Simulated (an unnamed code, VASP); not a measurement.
# Cross-check of TiO2 (Rutile) between VASP and the unnamed code, part 2 of 3

One calculation is typed for both programs; each brings its own data sets. How far apart do they land? The cell is taken from a series of runs on this material, whose earlier steps may have relaxed, scaled, displaced or heated it; both programs get it as it stands.

VASP 6.6.1 and the unnamed code.

So far: Starting point; VASP: zone-centre phonons, PBE.

## 2. VASP: zone-centre phonons, PBE (continued)

Level of this step: PBE, no spin polarisation; plane waves and PAW (O, Ti_sv) (VASP).

Parts of OUTCAR (step 2):

```text
ion  position               nearest neighbor table
   1  0.302  0.302  0.000-   5 1.90   6 1.91   6 1.91
   2  0.198  0.802  0.500-   6 1.90   5 1.91   5 1.91
   3  0.698  0.698  0.000-   5 1.90   6 1.91   6 1.91
   4  0.802  0.198  0.500-   6 1.90   5 1.91   5 1.91
   5  0.000  0.000  0.000-   1 1.90   3 1.90   2 1.91   4 1.91   2 1.91   4 1.91
   6  0.500  0.500  0.500-   2 1.90   4 1.90   3 1.91   1 1.91   1 1.91   3 1.91

  LATTYP: Found a simple tetragonal cell.
 ALAT       =     4.4525050572
 C/A-ratio  =     0.6515661447

 Subroutine GETGRP returns: Found 16 space group operations
 (whereof  8 operations were pure point group operations)

The static configuration has the point symmetry D_2h.
 The point group associated with its full space group is D_4h.

 Found    105 irreducible k-points:

   k-points           NKPTS =    105   k-points in BZ     NKDIM =    105   number of bands    NBANDS=     30

   dimension x,y,z NGX =    36 NGY =   36 NGZ =   24
   dimension x,y,z NGXF=    72 NGYF=   72 NGZF=   48

   ENCUT  =  600.0 eV  44.10 Ry    6.64 a.u.   8.89  8.89  5.79*2*pi/ulx,y,z

   NELECT =      48.0000    total number of electrons

 k-points in reciprocal lattice and weights: Automatic mesh
   0.00000000  0.00000000  0.00000000       0.001
   0.12500000  0.00000000  0.00000000       0.005
   0.25000000  0.00000000  0.00000000       0.005
   0.37500000  0.00000000  0.00000000       0.005
   0.50000000  0.00000000  0.00000000       0.003
   0.12500000  0.12500000  0.00000000       0.005
   0.25000000  0.12500000  0.00000000       0.010
   0.37500000  0.12500000  0.00000000       0.010
   0.50000000  0.12500000  0.00000000       0.005
[...]
2    -1.03686     6.53240     0.00000
    3     0.00000     0.00000     7.47279

 Eigenvectors and eigenvalues of the dynamical matrix
 ----------------------------------------------------

   1 f  =   27.034578 THz   169.863264 2PiTHz  901.776458 cm-1   111.805981 meV
             X         Y         Z           dx          dy          dz
      1.345399  1.345399  0.000000    -0.353553   -0.353553    0.000000
      0.880854  3.571651  1.450551    -0.353553    0.353553    0.000000
      3.107106  3.107106  0.000000     0.353553    0.353553   -0.000000
      3.571651  0.880854  1.450551     0.353553   -0.353553   -0.000000
      0.000000  0.000000  0.000000     0.000000   -0.000000    0.000000
      2.226253  2.226253  1.450551    -0.000000    0.000000   -0.000000

   2 f  =   20.562254 THz   129.196450 2PiTHz  685.882953 cm-1    85.038610 meV
             X         Y         Z           dx          dy          dz
      1.345399  1.345399  0.000000    -0.353553   -0.353553   -0.000000
      0.880854  3.571651  1.450551     0.353553   -0.353553   -0.000000
      3.107106  3.107106  0.000000     0.353553    0.353553    0.000000
      3.571651  0.880854  1.450551    -0.353553    0.353553    0.000000
      0.000000  0.000000  0.000000    -0.000000    0.000000   -0.000000
      2.226253  2.226253  1.450551     0.000000   -0.000000   -0.000000

   3 f  =   15.897458 THz    99.886672 2PiTHz  530.282108 cm-1    65.746572 meV
             X         Y         Z           dx          dy          dz
      1.345399  1.345399  0.000000     0.343384    0.435450   -0.000000
      0.880854  3.571651  1.450551    -0.108402   -0.288886    0.000000
      3.107106  3.107106  0.000000     0.343384    0.435450    0.000000
      3.571651  0.880854  1.450551    -0.108402   -0.288886   -0.000000
      0.000000  0.000000  0.000000     0.005609    0.142193   -0.000000
      2.226253  2.226253  1.450551    -0.277571   -0.311822   -0.000000

   4 f  =   15.897458 THz    99.886672 2PiTHz  530.282108 cm-1    65.746572 meV
             X         Y         Z           dx          dy          dz
      1.345399  1.345399  0.000000     0.288886   -0.108402    0.000000
      0.880854  3.571651  1.450551    -0.435450    0.343384   -0.000000
      3.107106  3.107106  0.000000     0.288886   -0.108402   -0.000000
      3.571651  0.880854  1.450551    -0.435450    0.343384    0.000000
      0.000000  0.000000  0.000000     0.311822   -0.277571    0.000000
      2.226253  2.226253  1.450551    -0.142193    0.005609    0.000000

   5 f  =   15.325497 THz    96.292940 2PiTHz  511.203566 cm-1    63.381136 meV
             X         Y         Z           dx          dy          dz
      1.345399  1.345399  0.000000     0.000000    0.000000    0.700815
      0.880854  3.571651  1.450551     0.000000   -0.000000   -0.094121
      3.107106  3.107106  0.000000     0.000000    0.000000   -0.700815
      3.571651  0.880854  1.450551     0.000000   -0.000000    0.094121
      0.000000  0.000000  0.000000     0.000000   -0.000000   -0.000000
      2.226253  2.226253  1.450551    -0.000000   -0.000000    0.000000

   6 f  =   15.325497 THz    96.292940 2PiTHz  511.203566 cm-1    63.381136 meV
             X         Y         Z           dx          dy          dz
      1.345399  1.345399  0.000000    -0.000000   -0.000000   -0.094121
      0.880854  3.571651  1.450551     0.000000   -0.000000   -0.700815
      3.107106  3.107106  0.000000    -0.000000   -0.000000    0.094121
      3.571651  0.880854  1.450551     0.000000   -0.000000    0.700815
      0.000000  0.000000  0.000000     0.000000    0.000000    0.000000
      2.226253  2.226253  1.450551    -0.000000   -0.000000   -0.000000

   7 f  =   14.070582 THz    88.408077 2PiTHz  469.344109 cm-1    58.191227 meV
             X         Y         Z           dx          dy          dz
      1.345399  1.345399  0.000000     0.000000    0.000000    0.480914
      0.880854  3.571651  1.450551     0.000000   -0.000000   -0.480914
      3.107106  3.107106  0.000000     0.000000    0.000000    0.480914
      3.571651  0.880854  1.450551    -0.000000   -0.000000   -0.480914
      0.000000  0.000000  0.000000     0.000000   -0.000000    0.193503
      2.226253  2.226253  1.450551    -0.000000    0.000000   -0.193503

   8 f  =   13.512101 THz    84.899032 2PiTHz  450.715162 cm-1    55.881533 meV
             X         Y         Z           dx          dy          dz
      1.345399  1.345399  0.000000    -0.016867    0.170237   -0.000000
      0.880854  3.571651  1.450551     0.082875   -0.188585    0.000000
      3.107106  3.107106  0.000000    -0.016867    0.170237   -0.000000
      3.571651  0.880854  1.450551     0.082875   -0.188585    0.000000
      0.000000  0.000000  0.000000     0.136950   -0.618830   -0.000000
      2.226253  2.226253  1.450551    -0.212958    0.639959    0.000000

   9 f  =   13.512101 THz    84.899032 2PiTHz  450.715162 cm-1    55.881533 meV
             X         Y         Z           dx          dy          dz
      1.345399  1.345399  0.000000     0.188585    0.082875    0.000000
      0.880854  3.571651  1.450551    -0.170237   -0.016867   -0.000000
      3.107106  3.107106  0.000000     0.188585    0.082875   -0.000000
      3.571651  0.880854  1.450551    -0.170237   -0.016867    0.000000
      0.000000  0.000000  0.000000    -0.639959   -0.212958   -0.000000
      2.226253  2.226253  1.450551     0.618830    0.136950    0.000000

  10 f  =   12.943152 THz    81.324223 2PiTHz  431.737082 cm-1    53.528552 meV
             X         Y         Z           dx          dy          dz
      1.345399  1.345399  0.000000     0.353553   -0.353553    0.000000
      0.880854  3.571651  1.450551     0.353553    0.353553    0.000000
      3.107106  3.107106  0.000000    -0.353553    0.353553   -0.000000
      3.571651  0.880854  1.450551    -0.353553   -0.353553   -0.000000
      0.000000  0.000000  0.000000    -0.000000   -0.000000   -0.000000
      2.226253  2.226253  1.450551     0.000000    0.000000   -0.000000

  11 f  =    7.409736 THz    46.556747 2PiTHz  247.162202 cm-1    30.644194 meV
             X         Y         Z           dx          dy          dz
      1.345399  1.345399  0.000000     0.000000    0.000000    0.386675
      0.880854  3.571651  1.450551     0.000000    0.000000    0.386675
      3.107106  3.107106  0.000000    -0.000000   -0.000000    0.386675
      3.571651  0.880854  1.450551     0.000000    0.000000    0.386675
      0.000000  0.000000  0.000000    -0.000000   -0.000000   -0.448291
      2.226253  2.226253  1.450551    -0.000000   -0.000000   -0.448291

  12 f  =    5.081355 THz    31.927093 2PiTHz  169.495747 cm-1    21.014785 meV
             X         Y         Z           dx          dy          dz
      1.345399  1.345399  0.000000     0.382225   -0.384871   -0.000000
      0.880854  3.571651  1.450551     0.122125   -0.130171   -0.000000
      3.107106  3.107106  0.000000     0.382225   -0.384871    0.000000
      3.571651  0.880854  1.450551     0.122125   -0.130171    0.000000
      0.000000  0.000000  0.000000    -0.261144    0.267906   -0.000000
      2.226253  2.226253  1.450551    -0.319603    0.325152    0.000000

  13 f  =    5.081355 THz    31.927093 2PiTHz  169.495747 cm-1    21.014785 meV
             X         Y         Z           dx          dy          dz
      1.345399  1.345399  0.000000     0.130171    0.122125    0.000000
      0.880854  3.571651  1.450551     0.384871    0.382225    0.000000
      3.107106  3.107106  0.000000     0.130171    0.122125   -0.000000
      3.571651  0.880854  1.450551     0.384871    0.382225   -0.000000
      0.000000  0.000000  0.000000    -0.325152   -0.319603   -0.000000
      2.226253  2.226253  1.450551    -0.267906   -0.261144    0.000000
    [... 43 further lines ...]
      0.000000  0.000000  0.000000    -0.000000   -0.000000    0.000000
      2.226253  2.226253  1.450551    -0.000000   -0.000000    0.000000

 MACROSCOPIC STATIC DIELECTRIC TENSOR IONIC CONTRIBUTION
 ------------------------------------------------------
          88.231480    -0.000000    -0.000000
          -0.000000    88.231480    -0.000000
          -0.000000    -0.000000    81.429160
 ------------------------------------------------------

 ELASTIC MODULI CONTR FROM IONIC RELAXATION (kBar)
 Direction    XX          YY          ZZ          XY          YZ          ZX
 --------------------------------------------------------------------------------
 XX          -5.2826     -5.2826    -41.9052      0.0000      0.0000     -0.0000
 YY          -5.2826     -5.2826    -41.9052     -0.0000     -0.0000      0.0000
 ZZ         -41.9052    -41.9052   -332.4241     -0.0000      0.0000     -0.0000
 XY           0.0000     -0.0000     -0.0000    -72.8600     -0.0000     -0.0000
 YZ           0.0000     -0.0000      0.0000     -0.0000   -592.9110     -0.0000
 ZX          -0.0000      0.0000     -0.0000     -0.0000     -0.0000   -460.0902
 --------------------------------------------------------------------------------

 PIEZOELECTRIC TENSOR IONIC CONTR  for field in x, y, z        (C/m^2)
          XX          YY          ZZ          XY          YZ          ZX
  --------------------------------------------------------------------------------
  x    -0.00000     0.00000    -0.00000    -0.00000    -0.00000    -0.00000
  y    -0.00000     0.00000     0.00000     0.00000    -0.00000     0.00000
  z     0.00000    -0.00000    -0.00000     0.00000    -0.00000     0.00000
```

The dielectric response converges more slowly with the mesh than energies do, so tensor and charges may still move on a finer one. With imaginary modes the cell is no minimum, so the ionic parts of its dielectric, piezoelectric and elastic tensors have no meaning.

[end of part 2 of 3]

[Lines on the potential files, build, host, timing and source positions are cut from VASP's logs without a mark.]

[Logs are printed without paths, hosts, clocks, repeated set-up lines and the standing remarks that a program may print on its own settings, such as how far it seeks lower states.]

[Hosts, paths, dates, database ids (printed as entryN), source tags and the programs' standing remarks are cut or masked in the printed files.]

[VASP runs that did not converge can be left out without a line of their own.]
